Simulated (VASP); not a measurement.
# CaB6 with LDA: from relaxation to properties, part 2 of 5

Aim: relax CaB6 with LDA, compute its properties on that cell and hold them against experiment. Left out of this account: 1 further run (relaxation: it shows nothing beyond the runs told). The start is a cell from a database of measured crystal structures.

VASP 6.6.1, plane waves and PAW; the level of theory is named at each step.

So far. Step 2 (Full relaxation (LDA)): It ends with forces under 0.001 eV/Å and a pressure of -0.01 GPa. The volume lies -3.9 % from that of the database's start, which holds the thermal and zero-point expansion of its experiment. LDA is known to overbind. The relaxed cell has a = 4.091 Å (conventional setting).

The database entry behind the starting cell differs from later determinations by our own check (0.1 to 0.3 % short, old inner coordinate), so it need not match the best structure at ambient conditions.

## 3. Second relaxation

Level of this step: LDA; plane waves and PAW (Ca_sv, B) (VASP).

The basis stayed that of the start cell while the cell moved. A rerun from the cell reached resets it; the error of the finite cutoff stays.

INCAR reads:

```
SYSTEM = CaB6
PREC = Accurate
ENCUT = 420
EDIFF = 1E-06
NELM = 100
ISMEAR = 0
SIGMA = 0.05
LREAL = .FALSE.
ALGO = Normal
GGA = CA
NBANDS = 21
LORBIT = 11
LWAVE = .FALSE.
LCHARG = .FALSE.
KPAR = 4
IBRION = 2
NSW = 60
ISIF = 3
EDIFFG = -0.01
```

POSCAR reads:

```
CaB6
1.0
    4.0910561408      0.0000000000      0.0000000000
    0.0000000000      4.0910561408      0.0000000000
    0.0000000000      0.0000000000      4.0910561408
Ca B
1 6
Direct
    0.5000000000      0.5000000000      0.5000000000
    0.0000000000      0.0000000000      0.2984484080
    0.0000000000      0.0000000000      0.7015515920
    0.2984484080      0.0000000000      0.0000000000
    0.7015515920      0.0000000000      0.0000000000
    0.0000000000      0.2984484080      0.0000000000
    0.0000000000      0.7015515920      0.0000000000
```

KPOINTS reads:

```
Automatic mesh
0
Gamma
6 6 6
0 0 0
```

PAW data sets: Ca_sv and B (LDA family, release 64).

Started as:

```sh
$ mpirun -np 4 vasp_std
```

The program printed:

```text
[... set-up lines as in an earlier step ...]
 entering main loop
       N       E                     dE             d eps       ncg     rms          rms(c)
DAV:   1     0.126869708996E+03    0.12687E+03   -0.12155E+04   840   0.107E+03
DAV:   2    -0.483700294988E+02   -0.17524E+03   -0.16915E+03  1050   0.278E+02
DAV:   3    -0.558518450122E+02   -0.74818E+01   -0.74538E+01  1435   0.519E+01
DAV:   4    -0.559747830701E+02   -0.12294E+00   -0.12276E+00  1187   0.554E+00
DAV:   5    -0.559785962961E+02   -0.38132E-02   -0.38128E-02  1260   0.783E-01    0.102E+01
DAV:   6    -0.507266063850E+02    0.52520E+01   -0.73281E+00  1081   0.147E+01    0.496E+00
DAV:   7    -0.498665707902E+02    0.86004E+00   -0.55562E+00  1178   0.104E+01    0.137E+00
DAV:   8    -0.498982661952E+02   -0.31695E-01   -0.11623E+00  1101   0.618E+00    0.957E-01
DAV:   9    -0.498421436154E+02    0.56123E-01   -0.14457E-01  1093   0.205E+00    0.216E-01
DAV:  10    -0.498404776428E+02    0.16660E-02   -0.28151E-02  1220   0.824E-01    0.120E-01
DAV:  11    -0.498405702851E+02   -0.92642E-04   -0.17925E-03  1059   0.254E-01    0.571E-02
DAV:  12    -0.498405950776E+02   -0.24792E-04   -0.11203E-04  1192   0.574E-02    0.340E-02
DAV:  13    -0.498405422318E+02    0.52846E-04   -0.21390E-04  1110   0.798E-02    0.286E-03
DAV:  14    -0.498405432367E+02   -0.10049E-05   -0.11275E-05  1062   0.214E-02    0.207E-03
DAV:  15    -0.498405432461E+02   -0.94199E-08   -0.20477E-07   638   0.250E-03
   1 F= -.49840543E+02 E0= -.49840414E+02  d E =-.498405E+02
 curvature:   0.00 expect dE= 0.000E+00 dE for cont linesearch  0.000E+00
 trial: gam= 0.00000 g(F)=  0.615E-07 g(S)=  0.330E-07 ort = 0.000E+00 (trialstep = 0.100E+01)
 search vector abs. value=  0.946E-07
 reached required accuracy - stopping structural energy minimisation
```

Elapsed: 4.8 s, on 4 MPI ranks of Intel Xeon Platinum 8488C (Sapphire Rapids), shared host; peak memory 0.55 GiB.

From OUTCAR (step 3):

```text
  LATTYP: Found a simple cubic cell.
 ALAT       =     4.0910561408

The static configuration has the point symmetry O_h .

 Found     20 irreducible k-points:

   ENCUT  =  420.0 eV  30.87 Ry    5.56 a.u.   6.84  6.84  6.84*2*pi/ulx,y,z

   NELECT =      28.0000    total number of electrons

 E-fermi :   4.8946

 k-point     1 :       0.0000    0.0000    0.0000
  band No.  band energies     occupation
    ...
     10      -0.3508      2.00000
     11      -0.3508      2.00000
     12       4.5274      2.00000
     13       4.5274      2.00000
     14       4.5274      2.00000
     15       7.7408      0.00000
     16       7.7408      0.00000
     17       7.7408      0.00000
     18       8.2175      0.00000
     19       8.2175      0.00000
    ...

 k-point     2 :       0.1667    0.0000    0.0000
  band No.  band energies     occupation
    ...
     10      -0.2526      2.00000
     11       0.7413      2.00000
     12       3.8281      2.00000
     13       3.8281      2.00000
     14       4.6200      2.00000
     15       6.3219      0.00000
     16       8.4133      0.00000
     17       8.4133      0.00000
     18       8.4206      0.00000
     19       9.4473      0.00000
    ...

  Total        0.0012642      0.0012642      0.0012642      0.0000000     -0.0000000      0.0000000
  in kB        0.0295810      0.0295810      0.0295810      0.0000000     -0.0000000      0.0000000
  external PRESSURE =       0.0295810 kB  Pullay stress =       0.0000000 kB

  energy-cutoff  :      420.00
  volume of cell :       68.47
      direct lattice vectors                 reciprocal lattice vectors
     4.091056141  0.000000000  0.000000000     0.244435658  0.000000000  0.000000000
     0.000000000  4.091056141  0.000000000     0.000000000  0.244435658  0.000000000
     0.000000000  0.000000000  4.091056141     0.000000000  0.000000000  0.244435658

 POSITION                                       TOTAL-FORCE (eV/Angst)
 -----------------------------------------------------------------------------------
      2.04553      2.04553      2.04553         0.000000      0.000000      0.000000
      0.00000      0.00000      1.22097        -0.000000      0.000000     -0.000461
      0.00000      0.00000      2.87009         0.000000     -0.000000      0.000461
      1.22097      0.00000      0.00000        -0.000461      0.000000     -0.000000
      2.87009      0.00000      0.00000         0.000461     -0.000000      0.000000
      0.00000      1.22097      0.00000        -0.000000     -0.000461     -0.000000
      0.00000      2.87009      0.00000         0.000000      0.000461     -0.000000
 -----------------------------------------------------------------------------------
    total drift:                                0.000000      0.000000      0.000000

  FREE ENERGIE OF THE ION-ELECTRON SYSTEM (eV)
  ---------------------------------------------------
  free  energy   TOTEN  =       -49.8405432461 eV

  energy  without entropy=      -49.8402840312  energy(sigma->0) =      -49.84041364

 total charge
# of ion       s       p       d       tot
------------------------------------------
    1        2.014   5.835   0.237   8.085
    2        0.704   1.414   0.000   2.119
    3        0.704   1.414   0.000   2.119
    4        0.704   1.414   0.000   2.119
    5        0.704   1.414   0.000   2.119
    6        0.704   1.414   0.000   2.119
    7        0.704   1.414   0.000   2.119
--------------------------------------------------
tot          6.240  14.319   0.237  20.797

[... 5 parts as in an earlier step ...]

[... 6 further parts left out ...]
```

CONTCAR:

```
CaB6
   1.00000000000000
     4.0910561408000001    0.0000000000000000    0.0000000000000000
     0.0000000000000000    4.0910561408000001    0.0000000000000000
     0.0000000000000000    0.0000000000000000    4.0910561408000001
  Ca              B
     1     6
Direct
     0.5000000000000000    0.5000000000000000    0.5000000000000000
     0.0000000000000000    0.0000000000000000    0.2984484079999987
     0.0000000000000000    0.0000000000000000    0.7015515920000013
     0.2984484079999987    0.0000000000000000    0.0000000000000000
     0.7015515920000013    0.0000000000000000    0.0000000000000000
     0.0000000000000000    0.2984484079999987    0.0000000000000000
     0.0000000000000000    0.7015515920000013    0.0000000000000000
```

This mesh shows a gap, but another run on the same cell finds none, so it misses the points where the bands meet.

Little changed from the start: no atom moved by 0.005 Å and no cell edge by 0.1 %.

Numbers from this step:

| Item | Value |
| --- | --- |
| pressure | 0.002958 GPa |
| SCF cycles over all ionic steps | 15 |

It ends with forces under 0.001 eV/Å and a pressure of 0.00 GPa. The volume moved by under 0.01 %: the run met its threshold at the first step.

## 4. Single point with fields (LDA)

The relaxed cell gets a fresh self-consistent run, on a basis set for its own volume, to fix the density and to check the remaining stress.

INCAR: that of step 3 with these lines changed.

```diff
@@ -13,7 +13,5 @@
 LWAVE = .FALSE.
-LCHARG = .FALSE.
-KPAR = 4
-IBRION = 2
-NSW = 60
-ISIF = 3
-EDIFFG = -0.01
+LCHARG = .TRUE.
+ISIF = 2
+LELF = .TRUE.
+LVHAR = .TRUE.
```

POSCAR is that of step 3.

KPOINTS is that of step 3.

Started as:

```sh
$ mpirun -np 4 vasp_std
```

The program printed:

```text
[banner, memory and clock lines left out]
running    4 mpi-ranks, on    1 nodes
 distrk:  each k-point on    4 cores,    1 groups
 distr:  one band on    1 cores,    4 groups

 POSCAR found type information on POSCAR CaB
 POSCAR found :  2 types and       7 ions
 LDA part: xc-table for (Slater(with rela. corr.)+CA(PZ))
 , standard interpolation
|                                                                             |
|           W    W    AA    RRRRR   N    N  II  N    N   GGGG   !!!           |
|           W    W   A  A   R    R  NN   N  II  NN   N  G    G  !!!           |
|           W    W  A    A  R    R  N N  N  II  N N  N  G       !!!           |
|           W WW W  AAAAAA  RRRRR   N  N N  II  N  N N  G  GGG   !            |
|           WW  WW  A    A  R   R   N   NN  II  N   NN  G    G                |
|           W    W  A    A  R    R  N    N  II  N    N   GGGG   !!!           |
|                                                                             |
|     The number of bands has been changed from the values supplied in        |
|     The orbitals not found in the WAVECAR file will be initialized with     |
|     random numbers, which is usually adequate. For correlated               |
|     calculations, however, you should redo the groundstate calculation.     |
|     I found NBANDS = 21. Now, NBANDS = 24.                                  |
|                                                                             |

 POSCAR, INCAR and KPOINTS ok, starting setup
 FFT: planning ... GRIDC
 FFT: planning ... GRID_SOFT
 FFT: planning ... GRID
 WAVECAR not read
 entering main loop
       N       E                     dE             d eps       ncg     rms          rms(c)
DAV:   1     0.116209112565E+03    0.11621E+03   -0.11497E+04   960   0.924E+02
DAV:   2    -0.487820393397E+02   -0.16499E+03   -0.15874E+03  1256   0.250E+02
DAV:   3    -0.558626203977E+02   -0.70806E+01   -0.70505E+01  1632   0.462E+01
DAV:   4    -0.559756987998E+02   -0.11308E+00   -0.11295E+00  1304   0.470E+00
DAV:   5    -0.559785760871E+02   -0.28773E-02   -0.28771E-02  1416   0.642E-01    0.102E+01
DAV:   6    -0.507400602461E+02    0.52385E+01   -0.60460E+00  1144   0.129E+01    0.494E+00
DAV:   7    -0.498706805601E+02    0.86938E+00   -0.45025E+00  1160   0.898E+00    0.137E+00
DAV:   8    -0.498946436288E+02   -0.23963E-01   -0.91532E-01  1120   0.520E+00    0.932E-01
DAV:   9    -0.498417994725E+02    0.52844E-01   -0.11007E-01  1176   0.173E+00    0.200E-01
DAV:  10    -0.498408048755E+02    0.99460E-03   -0.25407E-02  1264   0.743E-01    0.130E-01
DAV:  11    -0.498405510061E+02    0.25387E-03   -0.37169E-03  1088   0.320E-01    0.418E-02
DAV:  12    -0.498405830121E+02   -0.32006E-04   -0.11353E-04  1176   0.594E-02    0.262E-02
DAV:  13    -0.498405426356E+02    0.40376E-04   -0.13427E-04  1160   0.596E-02    0.348E-03
DAV:  14    -0.498405433513E+02   -0.71563E-06   -0.80898E-06  1216   0.158E-02
   1 F= -.49840543E+02 E0= -.49840414E+02  d E =-.259264E-03
```

Wall time 5.6 s (4 MPI ranks); peak memory 0.43 GiB; 19 s of CPU time.

From OUTCAR (step 4):

```text
The static configuration has the point symmetry O_h .

 Found     20 irreducible k-points:

   k-points           NKPTS =     20   k-points in BZ     NKDIM =     20   number of bands    NBANDS=     24

   NELECT =      28.0000    total number of electrons

 E-fermi :   4.8945

 k-point     1 :       0.0000    0.0000    0.0000
  band No.  band energies     occupation
    ...
     10      -0.3509      2.00000
     11      -0.3509      2.00000
     12       4.5273      2.00000
     13       4.5273      2.00000
     14       4.5273      2.00000
     15       7.7407      0.00000
     16       7.7407      0.00000
     17       7.7407      0.00000
     18       8.2175      0.00000
     19       8.2175      0.00000
    ...

 k-point     2 :       0.1667    0.0000    0.0000
  band No.  band energies     occupation
    ...
     10      -0.2527      2.00000
     11       0.7412      2.00000
     12       3.8280      2.00000
     13       3.8280      2.00000
     14       4.6199      2.00000
     15       6.3219      0.00000
     16       8.4133      0.00000
     17       8.4133      0.00000
     18       8.4206      0.00000
     19       9.4473      0.00000
    ...

  Total        0.0021091      0.0021091      0.0021091     -0.0000000      0.0000000      0.0000000
  in kB        0.0493522      0.0493522      0.0493522     -0.0000000      0.0000000      0.0000000
  external PRESSURE =       0.0493522 kB  Pullay stress =       0.0000000 kB

 POSITION                                       TOTAL-FORCE (eV/Angst)
 -----------------------------------------------------------------------------------
      2.04553      2.04553      2.04553        -0.000000     -0.000000      0.000000
      0.00000      0.00000      1.22097        -0.000000     -0.000000     -0.000860
      0.00000      0.00000      2.87009        -0.000000     -0.000000      0.000860
      1.22097      0.00000      0.00000        -0.000860     -0.000000      0.000000
      2.87009      0.00000      0.00000         0.000860     -0.000000      0.000000
      0.00000      1.22097      0.00000        -0.000000     -0.000860      0.000000
      0.00000      2.87009      0.00000        -0.000000      0.000860      0.000000
 -----------------------------------------------------------------------------------
    total drift:                                0.000000      0.000000      0.000000

  FREE ENERGIE OF THE ION-ELECTRON SYSTEM (eV)
  ---------------------------------------------------
  free  energy   TOTEN  =       -49.8405433513 eV

  energy  without entropy=      -49.8402840872  energy(sigma->0) =      -49.84041372

[... 8 parts as in an earlier step ...]

[... 5 further parts left out ...]
```

This step gave:

```
SCF cycles   : 14
bands        : 24
Fermi energy : 4.894 eV
pressure     : 0.004935 GPa
```

Valence electrons inside each PAW sphere by angular momentum. Sphere charges, by row:

```csv
atom,s (e),p (e),d (e),tot (e)
Ca1,2.014,5.835,0.237,8.085
B2,0.704,1.414,0,2.119
B3,0.704,1.414,0,2.119
B4,0.704,1.414,0,2.119
B5,0.704,1.414,0,2.119
B6,0.704,1.414,0,2.119
B7,0.704,1.414,0,2.119
```

Valence density in the ac plane at fractional y = 0.000, with atoms of B within 0.2 Å of it. It is the smooth field of the valence electrons, not physical close to the nuclei.

Values in e/Å³, 14 rows by 14 columns, each cell a mean:
```
0.6 0.7 0.8 0.8 0.6 0.8 0.9 0.9 0.9 0.7 0.6 0.8 0.8 0.6
0.7 0.8 0.8 0.8 0.6 0.6 0.6 0.6 0.6 0.6 0.7 0.8 0.8 0.8
0.8 0.8 0.8 0.6 0.4 0.4 0.3 0.3 0.3 0.4 0.5 0.7 0.8 0.8
0.5 0.7 0.6 0.5 0.3 0.2 0.2 0.2 0.2 0.2 0.3 0.5 0.7 0.6
0.7 0.7 0.5 0.3 0.2 0.1 0.1 0.1 0.1 0.1 0.2 0.4 0.6 0.7
1.0 0.8 0.5 0.3 0.1 0.1 0.1 0.0 0.1 0.1 0.2 0.3 0.6 0.9
1.0 0.8 0.5 0.3 0.1 0.1 0.0 0.0 0.0 0.1 0.2 0.3 0.6 0.9
1.0 0.8 0.5 0.3 0.1 0.1 0.0 0.0 0.1 0.1 0.2 0.3 0.6 0.9
0.8 0.7 0.5 0.3 0.2 0.1 0.1 0.1 0.1 0.1 0.2 0.4 0.6 0.8
0.5 0.6 0.6 0.4 0.2 0.2 0.1 0.1 0.1 0.2 0.3 0.4 0.6 0.6
0.7 0.8 0.7 0.6 0.4 0.3 0.3 0.3 0.3 0.3 0.5 0.6 0.8 0.8
0.8 0.8 0.8 0.7 0.6 0.5 0.5 0.5 0.5 0.5 0.6 0.8 0.8 0.8
0.6 0.7 0.8 0.8 0.6 0.7 0.8 0.8 0.8 0.7 0.7 0.8 0.8 0.7
0.5 0.6 0.8 0.7 0.5 0.8 1.0 1.0 1.0 0.7 0.5 0.8 0.7 0.6
```
Columns run along a (4.1 Å), rows up along c (4.1 Å). Atoms in or near the plane, at fractional coordinates: B at (0.00, 0.30), B at (0.00, 0.70), B at (0.30, 0.00), B at (0.70, 0.00).

ELF in the ac plane at fractional y = 0.000, with atoms of B within 0.2 Å of it. It is the smooth field of the valence electrons, not physical close to the nuclei.

Ten even steps from '_' (0.03) to '@' (0.95), each cell a mean:
```
::==++--__--@@@@##::..--++--
==++##**--==%%@@##====####++
::==##%%**++****++++##%%##--
__..**##++==--==--==**##==..
..::++++--::......::==++==::
####**++::..______..--++####
@@@@%%**::..______..==**@@@@
@@@@##++::..______..--**%%@@
::--++++--::......::==++==--
__..++**==--::::::--++**--__
..==####**++++**++++##%%**--
==++%%##++++##%%**++**####++
--==++==..--@@@@##::..==++==
::--==..__::@@@@##..__::==::
```
Columns run along a (4.1 Å), rows up along c (4.1 Å). Atoms in or near the plane, at fractional coordinates: B at (0.00, 0.30), B at (0.00, 0.70), B at (0.30, 0.00), B at (0.70, 0.00).

Electrostatic potential energy in the ac plane at fractional y = 0.000, with atoms of B within 0.2 Å of it. With pseudopotentials it is smooth inside the atoms' cores, unlike the true potential.

Ten even steps from '0' (-29 eV) to '9' (3 eV), each cell a mean:
```
77204136123057
45520268510265
00577899887720
71389999998703
50489999999812
01799999999851
57899999999986
24899999999963
30489999999821
81389999999704
20478899988720
13643488743552
77301047101057
87128325057047
```
Columns run along a (4.1 Å; values clipped at the 3rd and 97th percentile), rows up along c (4.1 Å). Atoms in or near the plane, at fractional coordinates: B at (0.00, 0.30), B at (0.00, 0.70), B at (0.30, 0.00), B at (0.70, 0.00).

In this run the pressure is 0.00 GPa, small enough to go on.

(Continued in part 3 of 5.)

[Lines on the potential files, build, host, timing and source positions are cut from VASP's logs without a mark.]

[Logs are printed without paths, hosts, clocks, repeated set-up lines and the standing remarks that a program may print on its own settings, such as how far it seeks lower states.]

[Hosts, paths, dates, database ids (printed as entryN), source tags and the programs' standing remarks are cut or masked in the printed files.]

[A measured line is paired with the nearest computed mode of its activity, which favours agreement.]

[In band tables of VASP the shares of atoms and orbitals are scaled to a sum of 1 inside the atoms' spheres.]
